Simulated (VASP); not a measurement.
# LiHg (Pm-3m) in VASP: further runs

One crystal, LiHg, is run at these levels: r2SCAN; tasks: electric field gradients.

Everything below comes from runs of VASP 6.6.1. Logs are shortened: lines on timing, memory, paths and dates and some standing lists are left out, and cuts for length are marked.

## (1) Starting point

It takes space group Pm-3m (No. 221, cubic). Conventional cell: a = 3.301 Å, b = 3.301 Å, c = 3.301 Å, α = 90.00°, β = 90.00°, γ = 90.00°. Li (site symmetry m-3m) is surrounded by 8 Hg at 2.86 Å. Around Hg (site symmetry m-3m) lie 8 Li at 2.86 Å.

The cell comes from a database or a generator and needn't be the stable form of this composition.

## (2) Electric field gradients, r2SCAN (x and y stretched by -1 %, z held, PAW files)

POSCAR

```
LiHg
1.0
    3.2683185810      0.0000000000      0.0000000000
    0.0000000000      3.2683185810      0.0000000000
    0.0000000000      0.0000000000      3.3013319000
Li Hg
1 1
Direct
    0.5000000000      0.5000000000      0.5000000000
    0.0000000000      0.0000000000      0.0000000000
```

INCAR.step1

```
SYSTEM = LiHg
ALGO = Normal
EDIFF = 1E-4
ENCUT = 520
GGA = PE
ISMEAR = -1
LASPH = .TRUE.
LCHARG = .FALSE.
LREAL = .FALSE.
LWAVE = .TRUE.
NBANDS = 14
NELM = 100
PREC = Accurate
SIGMA = 0.05
```

INCAR.step2

```
SYSTEM = LiHg
ALGO = Normal
EDIFF = 1E-8
ENCUT = 520
ISIF = 2
ISMEAR = -1
ISTART = 1
LASPH = .TRUE.
LCHARG = .FALSE.
LEFG = .TRUE.
LMIXTAU = .TRUE.
LREAL = .FALSE.
LWAVE = .FALSE.
METAGGA = R2SCAN
NBANDS = 14
NELM = 100
PREC = Accurate
SIGMA = 0.05
```

KPOINTS

```
k-points
0
G
  10 10 10
  0 0 0
```

Potentials or basis: VASP PAW PBE potentials, release 64 (Li_sv, Hg).

Command:

```
cat potpaw_PBE.64/Li_sv/POTCAR potpaw_PBE.64/Hg/POTCAR > POTCAR
cp INCAR.step1 INCAR
mpirun -np 1 vasp_std > vasp.out
cp INCAR.step2 INCAR
mpirun -np 1 vasp_std > vasp.out
```

OUTCAR:

```text
SYSTEM = LiHg
   EDIFF = 1E-8
   ENCUT = 520
   ISIF = 2
   ISMEAR = -1
   ISTART = 1
   LASPH = .TRUE.
   LREAL = .FALSE.
   METAGGA = R2SCAN
   NELM = 100
   PREC = Accurate

 ion  position               nearest neighbor table
   1  0.500  0.500  0.500-   2 2.84   2 2.84   2 2.84   2 2.84   2 2.84   2 2.84   2 2.84   2 2.84

   2  0.000  0.000  0.000-   1 2.84   1 2.84   1 2.84   1 2.84   1 2.84   1 2.84   1 2.84   1 2.84

  LATTYP: Found a simple tetragonal cell.
 ALAT       =     3.2683185810
 C/A-ratio  =     1.0101010101

  Lattice vectors:

 A1 = (   3.2683185810,   0.0000000000,   0.0000000000)
 A2 = (   0.0000000000,   3.2683185810,   0.0000000000)
 A3 = (   0.0000000000,   0.0000000000,   3.3013319000)

Analysis of symmetry for initial positions (statically):
=====================================================================
 Subroutine PRICEL returns:
 Original cell was already a primitive cell.

 Routine SETGRP: Setting up the symmetry group for a
 simple tetragonal supercell.

 Subroutine GETGRP returns: Found 16 space group operations
 (whereof 16 operations were pure point group operations)
 out of a pool of 16 trial point group operations.

The static configuration has the point symmetry D_4h.

Analysis of symmetry for dynamics (positions and initial velocities):
=====================================================================
 Subroutine PRICEL returns:
 Original cell was already a primitive cell.

 Routine SETGRP: Setting up the symmetry group for a
 simple tetragonal supercell.

 Subroutine GETGRP returns: Found 16 space group operations
 (whereof 16 operations were pure point group operations)
 out of a pool of 16 trial point group operations.

The dynamic configuration has the point symmetry D_4h.

 Subroutine INISYM returns: Found 16 space group operations
 (whereof 16 operations are pure point group operations),
 and found     1 'primitive' translations

----------------------------------------------------------------------------------------

                                     Primitive cell

  volume of cell :      35.2645

  direct lattice vectors                    reciprocal lattice vectors
     3.268318581  0.000000000  0.000000000     0.305967725  0.000000000  0.000000000
     0.000000000  3.268318581  0.000000000     0.000000000  0.305967725  0.000000000
     0.000000000  0.000000000  3.301331900     0.000000000  0.000000000  0.302908048

  length of vectors
     3.268318581  3.268318581  3.301331900     0.305967725  0.305967725  0.302908048

  position of ions in fractional coordinates (direct lattice)
     0.500000000  0.500000000  0.500000000
     0.000000000  0.000000000  0.000000000

  ion indices of the primitive-cell ions
   primitive index   ion index
                 1           1
                 2           2

----------------------------------------------------------------------------------------

 KPOINTS: k-points

Automatic generation of k-mesh.
 Grid dimensions read from file:
 generate k-points for:   10   10   10

 Generating k-lattice:

  Cartesian coordinates                     Fractional coordinates (reciprocal lattice)
     0.030596772  0.000000000  0.000000000     0.100000000  0.000000000  0.000000000
     0.000000000  0.030596772  0.000000000     0.000000000  0.100000000  0.000000000
     0.000000000  0.000000000  0.030290805     0.000000000  0.000000000  0.100000000

  Length of vectors
     0.030596772  0.030596772  0.030290805

  Shift w.r.t. Gamma in fractional coordinates (k-lattice)
     0.000000000  0.000000000  0.000000000

 Subroutine IBZKPT returns following result:
[... 37 lines left out ...]
   NGX,Y,Z   is equivalent  to a cutoff of  12.21, 12.21, 14.10 a.u.
   NGXF,Y,Z  is equivalent  to a cutoff of  24.42, 24.42, 28.20 a.u.
 SYSTEM =  LiHg
   PREC   = accura    normal or accurate (medium, high low for compatibility)
   ISTART =      1    job   : 0-new  1-cont  2-samecut
   ICHARG =      0    charge: 1-file 2-atom 10-const
   ISPIN  =      1    spin polarized calculation?
   LNONCOLLINEAR =      F non collinear calculations
   LSORBIT =      F    spin-orbit coupling
   LASPH  =      T    aspherical Exc in radial PAW
   ENCUT  =  520.0 eV  38.22 Ry    6.18 a.u.   6.08  6.08  6.14*2*pi/ulx,y,z
   NELM   =    100;   NELMIN=  2; NELMDL=  0     # of ELM steps
   EDIFF  = 0.1E-07   stopping-criterion for ELM
   LREAL  =      F    real-space projection
   EDIFFG = 0.1E-06   stopping-criterion for IOM
   NSW    =      0    number of steps for IOM
   IBRION =     -1    ionic relax: 0-MD 1-quasi-New 2-CG
   NFREE  =      0    steps in history (QN), initial steepest desc. (CG)
   ISIF   =      2    stress and relaxation
   ISYM   =      2    0-nonsym 1-usesym 2-fastsym
   POTIM  = 0.5000    time-step for ionic-motion
   TEBEG  =    0.0;   TEEND  =   0.0 temperature during run
   PSTRESS=    0.0 pullay stress
   NELECT =      15.0000    total number of electrons
   NUPDOWN=      -1.0000    fix difference up-down
   EMIN   =  10.00;   EMAX   =-10.00  energy-range for DOS
   EFERMI =   0.00;   METHOD = LEGACY
   ISMEAR =    -1;   SIGMA  =   0.05  broadening in eV -4-tet -1-fermi 0-gaus
   EFERMI_NEDOS =   21; number of points for ismear=-14 and -15
   IALGO  =     38    algorithm
   IMIX   =      4    mixing-type and parameters
     AMIX     =   0.40;   BMIX     =  1.00
     AMIX_MAG =   1.60;   BMIX_MAG =  1.00
  volume/ion in A,a.u.               =      17.63       118.99
  Fermi-wavevector in a.u.,A,eV,Ry     =   1.231192  2.326616 20.624184  1.515835
  Thomas-Fermi vector in A             =   2.366012
   LORBIT       =      0    0 simple, 1 ext, 2 COOP (PROOUT), +10 PAW based schemes
   METAGGA = R2SCAN    functional components
   LHFCALC =     F    Hartree Fock is set to
   AEXX    =    0.0000 exact exchange contribution
   IVDW    =     0    specifies the selected vdW correction
   LEPSILON=     F    determine dielectric tensor
   LRPA    =     F    only Hartree local field effects (RPA)
 non-spin polarized calculation
  energy-cutoff  :      520.00
  volume of cell :       35.26
 maximum number of plane-waves:       968
   NGX = 13   NGY = 13   NGZ = 13

 number of electron      15.0000002 magnetization

 Free energy of the ion-electron system (eV)
  ---------------------------------------------------
  ext. energy  EPLUGINS =         0.00000000
  ---------------------------------------------------
  free energy    TOTEN  =       -52.55099386 eV

  energy without entropy =      -52.54802497  energy(sigma->0) =      -52.54950942

 E-fermi :   3.0326     XC(G=0): -10.7757

 val. band max:        2.8094539692   @ k =   0.5000   0.3000   0.3000
 cond. band min:       3.0591294778   @ k =   0.3000   0.2000   0.4000
 fundamental gap:      0.2496755085
 Fermi energy:         3.0325675166

 k-point     1 :       0.0000    0.0000    0.0000
  band No.  band energies     occupation
      1     -45.1515      2.00000
      2      -5.7170      2.00000
      3      -5.4330      2.00000
      4      -5.4086      2.00000
      5      -4.1657      2.00000
      6      -4.1657      2.00000
      7      -4.1461      2.00000
      8       8.3872      0.00000
      9       8.6762      0.00000
     10       8.6762      0.00000
     11      13.6999      0.00000
     12      13.8647      0.00000
     13      15.6038      0.00000
     14      22.7312      0.00000
[... 377 lines left out ...]
      1     -45.1502      2.00000
      2      -5.4224      2.00000
      3      -5.2526      2.00000
      4      -4.7823      2.00000
      5      -4.3719      2.00000
      6      -4.3105      2.00000
      7      -4.1919      2.00000
      8       5.6846      0.00000
      9       8.1903      0.00000
     10       9.7521      0.00000
     11      14.1425      0.00000
     12      15.4590      0.00000
     13      17.4798      0.00000
     14      18.5764      0.00000

 [... further k-points ...]

------------------------ aborting loop because EDIFF is reached ----------------------------------------

  FORCE on cell =-STRESS in cart. coord.  units (eV):
  Direction    XX          YY          ZZ          XY          YZ          ZX
  --------------------------------------------------------------------------------------
  -------------------------------------------------------------------------------------
  Total        0.0751041      0.0751041     -0.0339594      0.0000000      0.0000000      0.0000000
  in kB        3.4122128      3.4122128     -1.5428802      0.0000000      0.0000000      0.0000000
  external PRESSURE =       1.7605152 kB  Pullay stress =       0.0000000 kB

 VOLUME and BASIS-vectors are now :
 -----------------------------------------------------------------------------
  energy-cutoff  :      520.00
  volume of cell :       35.26
      direct lattice vectors                 reciprocal lattice vectors
     3.268318581  0.000000000  0.000000000     0.305967725  0.000000000  0.000000000
     0.000000000  3.268318581  0.000000000     0.000000000  0.305967725  0.000000000
     0.000000000  0.000000000  3.301331900     0.000000000  0.000000000  0.302908048

 POSITION                                       TOTAL-FORCE (eV/Angst)
 -----------------------------------------------------------------------------------
      1.63416      1.63416      1.65067         0.000000      0.000000      0.000000
      0.00000      0.00000      0.00000         0.000000      0.000000      0.000000
 -----------------------------------------------------------------------------------
    total drift:                                0.000000      0.000000     -0.000000

  FREE ENERGIE OF THE ION-ELECTRON SYSTEM (eV)
  ---------------------------------------------------
  free  energy   TOTEN  =       -52.5509938641 eV

  energy  without entropy=      -52.5480249723  energy(sigma->0) =      -52.54950942

 Electric field gradients (V/A^2)
---------------------------------------------------------------------
 ion       V_xx      V_yy      V_zz      V_xy      V_xz      V_yz
---------------------------------------------------------------------
   1      -0.010    -0.010     0.021    -0.000    -0.000     0.000
   2      -3.954    -3.954     7.907    -0.000     0.000     0.000
---------------------------------------------------------------------

 Electric field gradients after diagonalization (V/A^2)
 (convention: |V_zz| > |V_xx| > |V_yy|)
----------------------------------------------------------------------
 ion       V_xx      V_yy      V_zz     asymmetry (V_yy - V_xx)/ V_zz
----------------------------------------------------------------------
   1      -0.010    -0.010     0.021       0.000
   2      -3.954    -3.954     7.907       0.000
----------------------------------------------------------------------

           NMR quadrupolar parameters

 Cq : quadrupolar parameter    Cq=e*Q*V_zz/h
 eta: asymmetry parameters     (V_yy - V_xx)/ V_zz
 Q  : nuclear electric quadrupole moment in mb (millibarn)
----------------------------------------------------------------------
 ion       Cq(MHz)       eta       Q (mb)
----------------------------------------------------------------------
   1       0.000       0.000       1.000
   2       0.019       0.000       1.000
----------------------------------------------------------------------
```

Run time: 2.8 min. Hardware: 1 thread of Intel Xeon Platinum 8488C (Sapphire Rapids), shared host; peak memory 0.19 GiB.

What came out:

```yaml
Free_energy: -52.5510 eV
Band_gap_on_the_k_mesh: none (metal or under the smearing width)
```

Levels at points of the mesh, in eV from the Fermi level:
| k point | band 5 | band 6 | band 7 | band 8 | band 9 | band 10 | band 11 | band 12 |
| --- | --- | --- | --- | --- | --- | --- | --- | --- |
| (0.00, 0.00, 0.00) | -7.20 | -7.20 | -7.18 | 5.35 | 5.64 | 5.64 | 10.67 | 10.83 |
| (0.50, 0.00, 0.00) | -7.65 | -7.15 | -4.89 | -2.59 | 9.58 | 9.90 | 10.75 | 10.88 |
| (0.50, 0.50, 0.00) | -7.58 | -6.70 | -1.90 | -1.12 | -1.12 | 6.03 | 11.26 | 13.06 |
| (0.00, 0.00, 0.50) | -7.64 | -7.14 | -5.01 | -2.63 | 9.81 | 9.81 | 10.80 | 11.03 |
| (0.50, 0.00, 0.50) | -7.54 | -6.73 | -2.02 | -1.19 | -1.17 | 5.95 | 11.44 | 13.27 |
| (0.50, 0.50, 0.50) | -6.71 | -6.68 | 1.14 | 2.37 | 2.37 | 2.43 | 5.62 | 5.62 |

Electric field gradients, principal values (V/Å²):
| atom | Vxx | Vyy | Vzz |
| --- | --- | --- | --- |
| 1 Li | -0.010 | -0.010 | 0.021 |
| 2 Hg | -3.954 | -3.954 | 7.907 |

Caveat: the cutoff is under 1.25 times the usual one of these potentials, so pressure, stress and relaxed cells hold a basis-set (Pulay) error; the PAW data sets were made with another functional, which shifts forces and pressure a little.

(Continued in part 2 of 2.)
